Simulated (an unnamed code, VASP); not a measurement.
## Cross-check of SnS2 between VASP and the unnamed code

Aim: how closely do two programs agree when they are given the same cell, functional and k mesh? The structure shown is the end of the unnamed-code relaxation below.

Main program and level: unnamed code; plane waves, with VASP 6.6.1 beside it; PBE with D3(BJ).

**1. The structure**

Symmetry: P-3m1, No. 164, trigonal system. Conventional cell: a = 3.604 Å, b = 3.604 Å, c = 5.310 Å, α = 90.00°, β = 90.00°, γ = 120.00°. Nearest to Sn lie 6 S at 2.55 Å. Nearest to S lie 3 Sn at 2.55 Å. Farther neighbours and most contacts between anions are not listed.

**2. The unnamed code: relaxation, PBE with D3(BJ)**

The unnamed code runs on its PAW soft_1 files.

This run makes the geometry at which the two programs are then compared.

input.yaml

```yaml
crystal:
  lattice:
    - [3.6695843685, 0.0, 0.0]
    - [-1.8347921843, 3.1779532845, 0.0]
    - [0.0, 0.0, 5.8049547059]
  atoms:
    - { symbol: Sn, position: [0.0, 0.0, 0.0] }
    - { symbol: S, position: [0.6666666667, 0.3333333333, 0.7453574313] }
    - { symbol: S, position: [0.3333333333, 0.6666666667, 0.2546425687] }
kpoints:
  mp_grid: { grid: [9, 9, 5] }
scf:
  occupations: { method: fermi_dirac, width: 0.02 }
hamiltonian:
  xc: pbe
  pseudopotentials: { kind: paw, paw: { folder: soft_1 } }
  dispersion: d3bj
basis:
  ecutwfc: 600
output:
  forces: true
  stress: true
relax:
  f_tol: 0.005
  max_steps: 70
  cell: { stress_tol: 0.02, p_target: 6 }
```

Launch:

```console
> dft run input.yaml --threads 4 --pin off --max-ram 10240MiB --backend cpu --events-out ev --progress --plain --runs-dir out
```

Numbers of over 12 decimals in the logs are rounded to 6 here.

Output:

```text
Engine: dft, aarch64-unknown-linux-gnu
Pseudopotentials: kind: paw
Pseudopotential: Sn, paw, valence charge 14, recommended cutoff 420 eV (normal), soft_1/Sn.paw
Pseudopotential: S, paw, valence charge 6, recommended cutoff 420 eV (normal), soft_1/S.paw
Functional definition: PBE
  parameter kappa = 0.804
  parameter beta = 0.066725
  exchange = pbe_x(kappa = kappa, mu = beta*pi^2/3)
  correlation = pbe_c(beta = beta)
Crystal: 3 atoms, lattice volume = 67.696 Å³
Basis set: ecut = 600 eV, 2321 PW (Γ), exchange–correlation on 60×60×96 points (8 copies of the dense FFT grid, shifted against one another)
Bands: 17, of which v1, the nominal top of the filled ones, is band 13 counted from 1 (12 counted from 0)
Symmetry: 12 space group operations
Space group: P-3m1 (ITA 164), of the structure as read, at distance tolerance 4.1e-5 Å
k-points: 50 of 405
Non-local potential: Sn, projectors of the file, l = 0: 2, l = 1: 2, l = 2: 2, l = 3: 1
Non-local potential: S, projectors of the file, l = 0: 2, l = 1: 2, l = 2: 1
PAW form: soft (Blöchl's): semilocal exchange-correlation on the pseudo side does not see the compensation charge
PAW one-centre angular grid: Sn, 590 points (default); XC on 64 Gauss nodes
PAW one-centre angular grid: S, 110 points (default); XC on 64 Gauss nodes
Initial density: superposition of atomic densities (chi_scale 0.1, normalization cell, long waves kept (reshape's long-wave potential 0.08 eV rms))
Initial wavefunctions: pseudopotential atomic-orbital guess
Functional: x = pbe(κ = 0.804, μ = 0.219515), c = pbe(β = 0.066725)
SCF iter   1: F=—  HF=-7830.676240 eV  |F-HF|=—  |Δ(HF+E_count)|=         —  Δρ=3.21e-2  dr2=8.01e-1  ethr=3.10e-3  ⟨swp⟩=7.2  Hψ=5435  notcnv=0
preconditioner: auto → Resta (q_TF=auto, 2.326 Å⁻¹)  ε∞=3.0  [insulator: Δε(μ)=1.403 eV  Ē_g=16.155 eV  σ=0.020 eV  W_gap=1.00  n_scr=22 (ndim 8)  ℏωp=23.0 eV  f_vac=0.004  D(μ)=0.00/eV (n_scr^D=0)  ε∞_Penn≈3.0]
SCF iter   2: F=—  HF=-7830.507355 eV  |F-HF|=—  |Δ(HF+E_count)|=   1.69e-1  Δρ=1.73e-2  dr2=1.99e-1  ethr=3.08e-3  ⟨swp⟩=2.0  Hψ=1420  notcnv=0
SCF iter   3: F=—  HF=-7830.476175 eV  |F-HF|=—  |Δ(HF+E_count)|=   3.12e-2  Δρ=3.11e-3  dr2=5.22e-3  ethr=7.66e-4  ⟨swp⟩=2.1  Hψ=1309  notcnv=0
SCF iter   4: F=—  HF=-7830.478551 eV  |F-HF|=—  |Δ(HF+E_count)|=   2.38e-3  Δρ=6.95e-4  dr2=4.33e-4  ethr=2.01e-5  ⟨swp⟩=3.0  Hψ=1725  notcnv=0
SCF iter   5: F=—  HF=-7830.478651 eV  |F-HF|=—  |Δ(HF+E_count)|=   1.01e-4  Δρ=2.23e-4  dr2=4.94e-5  ethr=1.67e-6  ⟨swp⟩=2.0  Hψ=1532  notcnv=0
SCF iter   6: F=—  HF=-7830.478728 eV  |F-HF|=—  |Δ(HF+E_count)|=   7.63e-5  Δρ=5.09e-5  dr2=2.75e-6  ethr=1.90e-7  ⟨swp⟩=2.0  Hψ=1257  notcnv=0
SCF iter   7: F=-7830.478730 eV  HF=-7830.478730 eV  |F-HF|=1.57e-7  |Δ(HF+E_count)|=   1.79e-6  Δρ=7.82e-6  dr2=6.38e-8  ethr=3.85e-10  ⟨swp⟩=4.9  Hψ=4035  notcnv=0
SCF 1 converged in 7 iterations: F = -7830.478730 eV  dr2 = 6.38e-8
  greatest PAW one-centre occupation: 0.993 electrons in one spin orbital (limit 2), on the Sn atom at site 0 (counted from 0), in its partial waves of l = 2
relax step   1: F+E_penalty+E_count = -7830.47872974 eV  Δ(F+E_penalty+E_count) = +0.000e0 eV  max|allowed force component| = 4.306e-4 eV/Å  Δτ_max = 0.0000 Å  P = -0.001 GPa  Ω = 67.696 Å³  (7 SCF iters, dr2 threshold 1.00e-7 eV, accepted)
[...]
relax step   3: F+E_penalty+E_count = -7830.36526961 eV  Δ(F+E_penalty+E_count) = -6.055e-2 eV  max|allowed force component| = 3.807e-2 eV/Å  Δτ_max = 0.0064 Å  P = +5.901 GPa  Ω = 60.118 Å³  energy of the carried Pulay correction = +1.111e-4 eV  (5 SCF iters, dr2 threshold 3.00e-7 eV, accepted)
[...]
relax step   4: F+E_penalty+E_count = -7830.34961009 eV  Δ(F+E_penalty+E_count) = +1.566e-2 eV  max|allowed force component| = 3.970e-3 eV/Å  Δτ_max = 0.0166 Å  P = +6.246 GPa  Ω = 59.548 Å³  energy of the carried Pulay correction = +1.197e-4 eV  (5 SCF iters, dr2 threshold 3.00e-7 eV, accepted)
[...]
relax step   5: F+E_penalty+E_count = -7830.35755108 eV  Δ(F+E_penalty+E_count) = -7.941e-3 eV  max|allowed force component| = 5.563e-4 eV/Å  Δτ_max = 0.0028 Å  P = +5.972 GPa  Ω = 59.756 Å³  energy of the carried Pulay correction = +1.164e-4 eV  (4 SCF iters, dr2 threshold 2.02e-7 eV, accepted)
[...]
relax step   6: F+E_penalty+E_count = -7830.35675583 eV  Δ(F+E_penalty+E_count) = +7.952e-4 eV  max|allowed force component| = 4.998e-5 eV/Å  Δτ_max = 0.0003 Å  P = +6.000 GPa  Ω = 59.735 Å³  energy of the carried Pulay correction = +1.167e-4 eV  (3 SCF iters, dr2 threshold 2.18e-9 eV, accepted)
[...]
relax step   7: F+E_penalty+E_count = -7830.35663987 eV  Δ(F+E_penalty+E_count) = +1.160e-4 eV  max|allowed force component| = 3.752e-5 eV/Å  Δτ_max = 0.0000 Å  P = +6.001 GPa  Ω = 59.735 Å³  stress off target by 8.67e-4 GPa  SCF on the basis re-selected at this cell (its energy is not comparable with the rows above)  (6 SCF iters)
basis re-selected at this cell: Δ(F+E_penalty+E_count) = +1.160e-4 eV, ΔP = +0.001 GPa vs the last step (what re-selecting the basis moved, of the pressure what is left beyond the Pulay correction that the steps carried, after the strain that the cell walked since its last selection, with what the two solves' SCF thresholds leave and, on support functions, any second-order correction that the steps lacked; it is no measure of the basis error at this ecutwfc). The dense FFT grid was sized anew with the basis: this SCF ran on 30×30×45 points, the steps before it on 30×30×48, so part of this shift can come from that change (see relax.cell in the input reference). [rest of the remark cut]
SCF converged after 6 iterations
Free energy (F): -7830.356640 eV
Harris-Foulkes:  -7830.356640 eV  (|F-HF|=0.00e0)
Internal energy: -7830.356640 eV  (E = F + TS)
E sigma→0 (E₀):  -7830.356640 eV
Fermi energy:    9.443322 eV
--- Per-component energies (eV) ---
  E_band       = -72.893780
  E_kinetic    = 382.680930
  E_local      = -1457.056304  (includes V_loc(G=0)·N_el)
  E_nonlocal   = 215.017690
  E_hartree    = 689.719221
  E_xc         = -303.986709
  E_vxc        = -246.375274  (∫ρ·V_xc dr)
  E_paw        = -5589.262902  (= ΣΔE_a)
  E_vpaw       = -346.599315  (= ΣTr[D̂ρ^β])
  E_aug_tail   = 0.000043  (compensation charges beyond the density's cutoff)
  E_ewald      = -1766.339792
  E_disp       = -1.128817  (pairwise vdW)
  E_smearing   = -0.000000  (= −TS)
  E_closure    = -0.000000  (closes the sum)
  Σ components = -7830.356640   (vs F -7830.356640, Δ=0.00e0)
--- Forces (eV/Å), atoms counted from 1 ---
  atom   1  Sn     0.00000000    -0.00000000     0.00000000
  atom   2  S     -0.00000000    -0.00000000    -0.00003752
  atom   3  S      0.00000000     0.00000000     0.00003752
  max |Σ_I F_I| component: 1.85e-17 eV/Å
--- Stress (GPa, compression-positive) ---
        6.000867       0.000000      -0.000000
        0.000000       6.000867      -0.000000
       -0.000000      -0.000000       5.999909
  P = ⅓ Tr σ = 6.0005 GPa (60.005 kbar)
--- Relaxed structure (6 steps of the walk, 6 accepted, 1 SCFs on fresh bases) ---
  F+E_penalty+E_count = -7830.35663987 eV   max|allowed force component| = 3.752e-5 eV/Å   (the final SCF, on the basis selected at the relaxed cell)
  cell:  # Å, volume = 59.7346 Å³
    - [3.604292, 2.8353836465196084e-11, -2.238346696049323e-17]
    - [-1.802146, 3.121408, 5.126737682564179e-18]
    - [-3.540864545334584e-17, -1.107852216390108e-17, 5.309523]
  atoms:
    - { symbol: Sn, position: [0, 0, 1.4941748591196418e-19] }
    - { symbol: S, position: [0.666667, 0.333333, 0.722710] }
    - { symbol: S, position: [0.333333, 0.666667, 0.277290] }
```

Together with a second run for the bands (not shown), it took 12 s on 4 threads of Arm Neoverse V1, shared host.

**3. VASP: single point, PBE with D3(BJ), pair 1**

The same cell, functional, mesh and smearing now go to VASP, with its own data sets.

Lines of VASP's logs that name or quote its potential files are left out.

INCAR

```
SYSTEM = SnS2
PREC = Accurate
ENCUT = 500
EDIFF = 1E-06
NELM = 120
ISMEAR = -1
SIGMA = 0.02
LREAL = .FALSE.
ALGO = Normal
GGA = PE
IVDW = 12
NBANDS = 19
LORBIT = 11
LWAVE = .FALSE.
LCHARG = .FALSE.
ISIF = 2
LASPH = .TRUE.
GGA_COMPAT = .FALSE.
EFERMI = MIDGAP
KPAR = 2
```

POSCAR

```
SnS2
1.0
    3.6042916985      0.0000000000      0.0000000000
   -1.8021458493      3.1214081735      0.0000000000
    0.0000000000      0.0000000000      5.3095231385
Sn S
1 2
Direct
    0.0000000000      0.0000000000      0.0000000000
    0.6666666667      0.3333333333      0.7227096467
    0.3333333333      0.6666666667      0.2772903533
```

KPOINTS

```
Automatic mesh
0
Gamma
9 9 5
0 0 0
```

PAW data sets: Sn_d and S (PBE family, release 64).

Launch:

```console
> mpirun -np 2 vasp_std
```

Output:

```text
[banner, memory and clock lines left out]
running    2 mpi-ranks, on    1 nodes
 distrk:  each k-point on    1 cores,    2 groups
 distr:  one band on    1 cores,    1 groups

 POSCAR found type information on POSCAR SnS
 POSCAR found :  2 types and       3 ions
 LDA part: xc-table for (Slater+PW92), standard interpolation
 POSCAR, INCAR and KPOINTS ok, starting setup
 FFT: planning ... GRIDC
 FFT: planning ... GRID_SOFT
 FFT: planning ... GRID
 WAVECAR not read
 entering main loop
       N       E                     dE             d eps       ncg     rms          rms(c)
DAV:   1     0.212713260316E+03    0.21271E+03   -0.12346E+04  1934   0.167E+03
DAV:   2     0.109471411719E+02   -0.20177E+03   -0.19477E+03  2036   0.414E+02
DAV:   3    -0.124848046712E+02   -0.23432E+02   -0.22943E+02  2259   0.122E+02
DAV:   4    -0.133456605351E+02   -0.86086E+00   -0.85792E+00  2292   0.240E+01
DAV:   5    -0.133699556217E+02   -0.24295E-01   -0.24290E-01  2747   0.414E+00    0.993E+00
DAV:   6    -0.129158119955E+02    0.45414E+00   -0.93001E-01  2878   0.110E+01    0.700E+00
DAV:   7    -0.128894914936E+02    0.26321E-01   -0.30265E-01  2384   0.362E+00    0.209E+00
DAV:   8    -0.128884931109E+02    0.99838E-03   -0.29178E-02  2480   0.174E+00    0.715E-01
DAV:   9    -0.128887863643E+02   -0.29325E-03   -0.27535E-03  2144   0.384E-01    0.174E-01
DAV:  10    -0.128887724146E+02    0.13950E-04   -0.38940E-04  2558   0.152E-01    0.771E-02
DAV:  11    -0.128888151143E+02   -0.42700E-04   -0.54290E-05  2080   0.475E-02    0.136E-02
DAV:  12    -0.128888198871E+02   -0.47728E-05   -0.48139E-06  2407   0.155E-02    0.174E-02
DAV:  13    -0.128888208500E+02   -0.96288E-06   -0.20578E-06  1737   0.120E-02
   1 F= -.14017373E+02 E0= -.14017373E+02  d E =-.804468E-11
```

OUTCAR, selected parts (step 3):

```text
ion  position               nearest neighbor table
   1  0.000  0.000  0.000-   2 2.55   3 2.55   3 2.55   2 2.55   2 2.55   3 2.55
   2  0.667  0.333  0.723-   1 2.55   1 2.55   1 2.55
   3  0.333  0.667  0.277-   1 2.55   1 2.55   1 2.55

  LATTYP: Found a hexagonal cell.
 ALAT       =     3.6042916985
 C/A-ratio  =     1.4731113857

 Subroutine GETGRP returns: Found 12 space group operations
 (whereof 12 operations were pure point group operations)

The static configuration has the point symmetry D_3d.

 Found     50 irreducible k-points:

   k-points           NKPTS =     50   k-points in BZ     NKDIM =     50   number of bands    NBANDS=     19

   dimension x,y,z NGX =    28 NGY =   28 NGZ =   40
   dimension x,y,z NGXF=    56 NGYF=   56 NGZF=   80

   ENCUT  =  500.0 eV  36.75 Ry    6.06 a.u.   6.57  6.57  9.68*2*pi/ulx,y,z

   NELECT =      26.0000    total number of electrons

 k-points in reciprocal lattice and weights: Automatic mesh
   0.00000000  0.00000000  0.00000000       0.002
   0.11111111  0.00000000  0.00000000       0.015
   0.22222222 -0.00000000  0.00000000       0.015
   0.33333333 -0.00000000  0.00000000       0.015
   0.44444444 -0.00000000  0.00000000       0.015
   0.11111111  0.11111111  0.00000000       0.015
   0.22222222  0.11111111  0.00000000       0.030
   0.33333333  0.11111111  0.00000000       0.030
   0.44444444  0.11111111  0.00000000       0.015
[...]
-0.22222222 -0.44444444  0.40000000       0.030
   0.33333333  0.33333333  0.40000000       0.010

 average (electrostatic) potential at core
       1-100.2092       2 -84.2741       3 -84.2741

 E-fermi :   7.3102

 k-point     1 :       0.0000    0.0000    0.0000
  band No.  band energies     occupation
    ...
      9       5.6671      2.00000
     10       5.6671      2.00000
     11       5.6930      2.00000
     12       5.6930      2.00000
     13       6.8593      2.00000
     14       8.3967      0.00000
     15       9.9279      0.00000
     16      11.9722      0.00000
     17      11.9722      0.00000
     18      15.6690      0.00000
    ...

 k-point     2 :       0.1111    0.0000    0.0000
  band No.  band energies     occupation
    ...
      9       4.3390      2.00000
     10       5.0165      2.00000
     11       5.2881      2.00000
     12       6.1195      2.00000
     13       6.8784      2.00000
     14       9.1681      0.00000
     15      10.5455      0.00000
     16      11.5994      0.00000
     17      12.1442      0.00000
     18      14.8545      0.00000
    ...

 k-point     3 :       0.2222   -0.0000    0.0000
  band No.  band energies     occupation
    ...
      9       2.7351      2.00000
     10       4.1725      2.00000
     11       4.3259      2.00000
     12       6.2731      2.00000
     13       6.5174      2.00000
     14       9.3295      0.00000
     15      11.0131      0.00000
     16      12.3276      0.00000
     17      12.3794      0.00000
     18      13.4871      0.00000
    ...

 Edisp (eV)   -1.12855

  Total       2.17086     2.17086     2.19013    -0.00000    -0.00000     0.00000
  in kB      58.22592    58.22592    58.74287    -0.00000    -0.00000     0.00000
  external pressure =       58.40 kB  Pullay stress =        0.00 kB

  energy-cutoff  :      500.00
  volume of cell :       59.73
      direct lattice vectors                 reciprocal lattice vectors
     3.604291698  0.000000000  0.000000000     0.277447023  0.160184113  0.000000000
    -1.802145849  3.121408173  0.000000000     0.000000000  0.320368226  0.000000000
     0.000000000  0.000000000  5.309523139     0.000000000  0.000000000  0.188340831

 POSITION                                       TOTAL-FORCE (eV/Angst)
 -----------------------------------------------------------------------------------
      0.00000      0.00000      0.00000        -0.000000      0.000000      0.000000
      1.80215      1.04047      3.83724        -0.000000      0.000000      0.010825
     -0.00000      2.08094      1.47228         0.000000     -0.000000     -0.010825
 -----------------------------------------------------------------------------------
    total drift:                                0.000000      0.000000      0.000000

  FREE ENERGIE OF THE ION-ELECTRON SYSTEM (eV)
  ---------------------------------------------------
  free  energy   TOTEN  =       -14.0173734087 eV

  energy  without entropy=      -14.0173734087  energy(sigma->0) =      -14.01737341

 total charge
# of ion       s       p       d       tot
------------------------------------------
    1        1.027   1.081  10.161  12.270
    2        1.371   2.349   0.000   3.720
    3        1.371   2.349   0.000   3.720
--------------------------------------------------
tot          3.770   5.779  10.161  19.710

[... 3 further parts left out ...]
```

The run ends at a pressure of 5.84 GPa, with forces up to 0.011 eV/Å.

**4. Comparison**

Known differences besides the potentials themselves: the cutoff is 600 eV in the unnamed code and 500 eV in VASP; the unnamed code's pressure holds a Pulay correction, VASP's none. Total energies have different zeros and are not compared.

Compared:

| quantity | unnamed code | VASP | difference |
| --- | --- | --- | --- |
| pressure (GPa) | 6.00 | 5.84 | +0.16 |
| gap on the k mesh (eV) | 0.851 | 0.864 | -0.013 |

The largest component of a force difference here is 11 meV/Å. A gap on the mesh is an upper bound, since the band edges may lie between its points.

**5. The unnamed code: relaxation, PBE with D3(BJ)**

This run makes the geometry at which the two programs are then compared. The cell compared in this pair holds 61.57 Å³, against 59.73 Å³ for the pair before.

The structure compared here is the end of the unnamed-code relaxation.

input.yaml: that of step 2 with these lines changed.

```diff
@@ -25,2 +25,2 @@
   max_steps: 70
-  cell: { stress_tol: 0.02, p_target: 6 }
+  cell: { stress_tol: 0.02, p_target: 4 }
```

Launch:

```console
> dft run input.yaml --threads 4 --pin off --max-ram 10240MiB --backend cpu --events-out ev --progress --plain --runs-dir out
```

Output:

```text
[...]
Crystal: 3 atoms, lattice volume = 67.696 Å³
Basis set: ecut = 600 eV, 2321 PW (Γ), exchange–correlation on 60×60×96 points (8 copies of the dense FFT grid, shifted against one another)
Bands: 17, of which v1, the nominal top of the filled ones, is band 13 counted from 1 (12 counted from 0)
Symmetry: 12 space group operations
[...]
k-points: 50 of 405
[...]
--- Relaxed structure (6 steps of the walk, 6 accepted, 1 SCFs on fresh bases) ---
[...]
cell:  # Å, volume = 61.5730 Å³
    - [3.623235, 2.8502858636014462e-11, -1.7287888981343307e-17]
    - [-1.811617, 3.137813, 3.95964003472165e-18]
    - [-2.734789622437029e-17, -8.556505638063746e-18, 5.415855]
  atoms:
    - { symbol: Sn, position: [0, 0, 0.0] }
    - { symbol: S, position: [0.666667, 0.333333, 0.727755] }
    - { symbol: S, position: [0.333333, 0.666667, 0.272245] }
[key lines of the parts left out:]
SCF converged after 6 iterations
Free energy (F): -7830.413565 eV
Fermi energy:    8.930726 eV
P = ⅓ Tr σ = 4.0032 GPa (40.032 kbar)
```

Together with a second run for the bands (not shown), it took 12 s on 4 threads of Arm Neoverse V1, shared host.

**6. VASP: single point, PBE with D3(BJ), pair 2**

The same cell, functional, mesh and smearing now go to VASP, with its own data sets.

INCAR is that of step 3.

POSCAR

```
SnS2
1.0
    3.6232346644      0.0000000000      0.0000000000
   -1.8116173322      3.1378132632      0.0000000000
    0.0000000000      0.0000000000      5.4158548907
Sn S
1 2
Direct
    0.0000000000      0.0000000000      0.0000000000
    0.6666666667      0.3333333333      0.7277552068
    0.3333333333      0.6666666667      0.2722447932
```

KPOINTS is that of step 3.

Launch:

```console
> mpirun -np 2 vasp_std
```

Output:

```text
[... set-up lines as in an earlier step ...]
 entering main loop
       N       E                     dE             d eps       ncg     rms          rms(c)
DAV:   1     0.208968931723E+03    0.20897E+03   -0.12425E+04  1951   0.165E+03
DAV:   2     0.106563173434E+02   -0.19831E+03   -0.19181E+03  1996   0.420E+02
DAV:   3    -0.126222470495E+02   -0.23279E+02   -0.22630E+02  2397   0.121E+02
DAV:   4    -0.134464422613E+02   -0.82420E+00   -0.82262E+00  2333   0.234E+01
[...]
DAV:  12    -0.129818104720E+02   -0.28603E-05   -0.40906E-06  2429   0.144E-02    0.164E-02
DAV:  13    -0.129818116971E+02   -0.12251E-05   -0.25892E-06  1888   0.130E-02    0.388E-03
DAV:  14    -0.129818117105E+02   -0.13377E-07   -0.65751E-08  1250   0.216E-03
   1 F= -.14073994E+02 E0= -.14073994E+02  d E =-.358005E-12
```

Hardware: 2 MPI ranks of Intel Xeon Platinum 8488C (Sapphire Rapids), shared host.

(Part 1 of 2 ends here.)

[Lines on the potential files, build, host, timing and source positions are cut from VASP's logs without a mark.]

[Logs are printed without paths, hosts, clocks, repeated set-up lines and the standing remarks that a program may print on its own settings, such as how far it seeks lower states.]

[Hosts, paths, dates, database ids (printed as entryN), source tags and the programs' standing remarks are cut or masked in the printed files.]

[VASP runs that did not converge can be left out without a line of their own.]
